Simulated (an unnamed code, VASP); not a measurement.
# TaSb2 (C2/m) in two plane-wave programs, part 2 of 2

Wanted: the spread between two codes on one cell, functional and k mesh. The cell is taken from a series of runs on this material, whose earlier steps may have relaxed, scaled, displaced or heated it; both programs get it as it stands.

VASP 6.6.1 and the unnamed code.

So far: Starting point; the unnamed code: relaxation of cell and atoms, PBE; VASP: relaxation of cell and atoms, PBE.

## 3. VASP: relaxation of cell and atoms, PBE (continued)

Level of this step: PBE; plane waves and PAW (Ta_pv, Sb) (VASP).

Numbers of over 12 decimals in the logs are rounded to 6 here.

Parts of OUTCAR (step 3):

```text
ion  position               nearest neighbor table
   1  0.849  0.849  0.811-   3 2.86   3 2.86   4 2.91   5 2.92   5 2.92   6 2.93   6 2.93   6 2.99
                             2 3.11
   2  0.151  0.151  0.189-   4 2.86   4 2.86   3 2.91   6 2.92   6 2.92   5 2.93   5 2.93   5 2.99
                             1 3.11
   3  0.148  0.148  0.535-   4 2.79   1 2.86   1 2.86   2 2.91   4 3.06   4 3.06   5 3.64   5 3.64
                             6 3.76   6 3.76
   4  0.852  0.852  0.465-   3 2.79   2 2.86   2 2.86   1 2.91   3 3.06   3 3.06   6 3.64   6 3.64
                             5 3.76   5 3.76
   5  0.405  0.405  0.110-   1 2.92   1 2.92   2 2.93   2 2.93   2 2.99   6 3.30   6 3.31   6 3.31
                             3 3.64   3 3.64   4 3.76   4 3.76
   6  0.595  0.595  0.890-   2 2.92   2 2.92   1 2.93   1 2.93   1 2.99   5 3.30   5 3.31   5 3.31
                             4 3.64   4 3.64   3 3.76   3 3.76

  LATTYP: Found a base centered monoclinic cell.
 ALAT       =    10.2753400000
 B/A-ratio  =     0.3598672161
 C/A-ratio  =     0.8134042252
 COS(beta)  =    -0.5079792384

 Subroutine GETGRP returns: Found  4 space group operations
 (whereof  4 operations were pure point group operations)

The static configuration has the point symmetry C_2h.

 Found    204 irreducible k-points:

   k-points           NKPTS =    204   k-points in BZ     NKDIM =    204   number of bands    NBANDS=     27

   dimension x,y,z NGX =    40 NGY =   40 NGZ =   64
   dimension x,y,z NGXF=    80 NGYF=   80 NGZF=  128

   ENCUT  =  500.0 eV  36.75 Ry    6.06 a.u.   9.96  9.96 15.24*2*pi/ulx,y,z

   NELECT =      42.0000    total number of electrons

 k-points in reciprocal lattice and weights: Automatic mesh
   0.00000000  0.00000000  0.00000000       0.001
   0.09090909  0.00000000  0.00000000       0.006
   0.18181818  0.00000000  0.00000000       0.006
   0.27272727  0.00000000  0.00000000       0.006
   0.36363636 -0.00000000  0.00000000       0.006
   0.45454545  0.00000000  0.00000000       0.006
   0.09090909  0.09090909  0.00000000       0.003
   0.18181818  0.09090909  0.00000000       0.006
   0.27272727  0.09090909  0.00000000       0.006
[...]
0.45454545  0.45454545  0.50000000       0.003
  -0.45454545  0.45454545  0.50000000       0.003

 average (electrostatic) potential at core
       1 -34.9492       2 -34.9491       3 -84.4850       4 -84.4850       5 -84.3129
       6 -84.3129

 E-fermi :   8.2772

 k-point     1 :       0.0000    0.0000    0.0000
  band No.  band energies     occupation
    ...
     17       6.5597      2.00000
     18       6.7290      2.00000
     19       7.2841      2.00000
     20       7.3645      2.00000
     21       7.7225      1.99997
     22       8.8805      0.00001
     23       9.5986      0.00000
     24      10.3410      0.00000
     25      10.4589      0.00000
     26      10.8845      0.00000
    ...

 k-point     2 :       0.0909    0.0000    0.0000
  band No.  band energies     occupation
    ...
     17       6.4846      2.00000
     18       6.7160      2.00000
     19       6.9827      2.00000
     20       7.1936      2.00000
     21       7.7150      1.99997
     22       9.0322      0.00000
     23       9.8335      0.00000
     24       9.9234      0.00000
     25      10.3180      0.00000
     26      10.7076      0.00000
    ...

 k-point     3 :       0.1818    0.0000    0.0000
  band No.  band energies     occupation
    ...
     17       6.2483      2.00000
     18       6.3692      2.00000
     19       6.7812      2.00000
     20       7.0981      2.00000
     21       7.5712      2.00000
     22       9.1965      0.00000
     23       9.2924      0.00000
     24      10.0709      0.00000
     25      10.2744      0.00000
     26      10.5610      0.00000
    ...

  Total       -0.0047650      0.0000764      0.0020053      0.0000000      0.0000000     -0.0004285
  in kB       -0.0552898      0.0008863      0.0232685      0.0000000      0.0000000     -0.0049716
  external PRESSURE =      -0.0103783 kB  Pullay stress =       0.0000000 kB

  energy-cutoff  :      500.00
  volume of cell :      138.08
      direct lattice vectors                 reciprocal lattice vectors
     5.175639520 -1.845755463  0.008869410     0.096508727 -0.270891789  0.057007083
     5.175639520  1.845755463  0.008869410     0.096508727  0.270891789  0.057007083
    -4.264659095  0.000000000  7.219748843    -0.000237121  0.000000000  0.138368908

 POSITION                                       TOTAL-FORCE (eV/Angst)
 -----------------------------------------------------------------------------------
      5.33200      0.00000      5.87464        -0.000866      0.000000      0.000607
      0.75462      0.00000      1.36284         0.000866     -0.000000     -0.000607
     -0.74480      0.00000      3.86344         0.001065     -0.000000      0.001419
      6.83142      0.00000      3.37404        -0.001065     -0.000000     -0.001419
      3.71345      0.00000      0.81914         0.003380     -0.000000      0.000492
      2.37317      0.00000      6.41835        -0.003380     -0.000000     -0.000492
 -----------------------------------------------------------------------------------
    total drift:                                0.000609     -0.000349      0.000546

  FREE ENERGIE OF THE ION-ELECTRON SYSTEM (eV)
  ---------------------------------------------------
  free  energy   TOTEN  =       -41.0368662462 eV

  energy  without entropy=      -41.0299814568  energy(sigma->0) =      -41.03342385

 reached required accuracy - stopping structural energy minimisation

 total charge
# of ion       s       p       d       tot
------------------------------------------
    1        0.278   6.124   2.356   8.758
    2        0.278   6.124   2.356   8.758
    3        1.143   1.276   0.058   2.477
    4        1.143   1.276   0.058   2.477
    5        1.129   1.284   0.052   2.465
    6        1.129   1.284   0.052   2.465
--------------------------------------------------
tot          5.100  17.367   4.932  27.399

[... 3 further parts left out ...]
```

CONTCAR:

```
TaSb2
   1.00000000000000
     5.1756395202589944   -1.8457554625046884    0.0088694100628304
     5.1756395202589944    1.8457554625046884    0.0088694100628304
    -4.2646590950475902    0.0000000000000000    7.2197488425710299
  Ta              Sb
     2     4
Direct
     0.8494804605488142    0.8494806152488181    0.8116035581397228
     0.1505192301511797    0.1505193847511818    0.1883963029602782
     0.1483638025314625    0.1483639571314646    0.5347569758805623
     0.8516358881685385    0.8516360427685336    0.4652428852194387
     0.4050769042436407    0.4050770588436429    0.1124624492069788
     0.5949227864563603    0.5949229410563625    0.8875374119930241
```

The run keeps the 4 symmetry operations of its start, so it cannot find a distortion of lower symmetry.

## 4. Comparison

Known differences besides the potentials themselves: the data sets hold 86 valence electrons in the unnamed code (on its default PAW (the set named soft_2) files) and 42 in VASP; the cutoff is 420 eV in the unnamed code and 500 eV in VASP; the unnamed code adds a Pulay correction to the stress that steers its cell, VASP none. Total energies have different zeros and are not compared.

The two programs side by side:

```csv
quantity,unnamed code,VASP,difference
volume (Å³),138.06,138.08,-0.01 %
"edge a after relaxation, in the typed setting (Å)",5.494,5.495,-0.02 %
"edge c after relaxation, in the typed setting (Å)",8.384,8.385,-0.01 %
```

## 5. What came out

* difference in edge a after relaxation, in the typed setting (relaxation of cell and atoms, PBE): -0.020 %

What this shows: The difference in edge a after relaxation, in the typed setting is -0.020 % (relaxation of cell and atoms, PBE), within the 1.2 % picked in this series as the mark of a large difference, as far as the stopping tolerances let one tell. The data sets hold unlike numbers of valence electrons (86 in the unnamed code and 42 in VASP), so part of the differences may come from the potentials. Such differences can come from data sets, numerical settings and the points named under the comparisons, not from the functional's error against experiment.

What the underlying runs cost (cell relaxation, PBE, TaSb2, 6 atoms, k-mesh 11×11×6), on shared hosts:

| program | cutoff | hardware | wall time |
| --- | --- | --- | --- |
| VASP | 500 eV | 2 MPI ranks of Intel Xeon Platinum 8259CL at 2.50GHz (Skylake/Cascade Lake) | not given |
| unnamed code | 420 eV | 1 thread of Arm Neoverse V1 | 6.8 min |

[Lines on the potential files, build, host, timing and source positions are cut from VASP's logs without a mark.]

[Logs are printed without paths, hosts, clocks, repeated set-up lines and the standing remarks that a program may print on its own settings, such as how far it seeks lower states.]

[Hosts, paths, dates, database ids (printed as entryN), source tags and the programs' standing remarks are cut or masked in the printed files.]

[VASP runs that did not converge can be left out without a line of their own.]
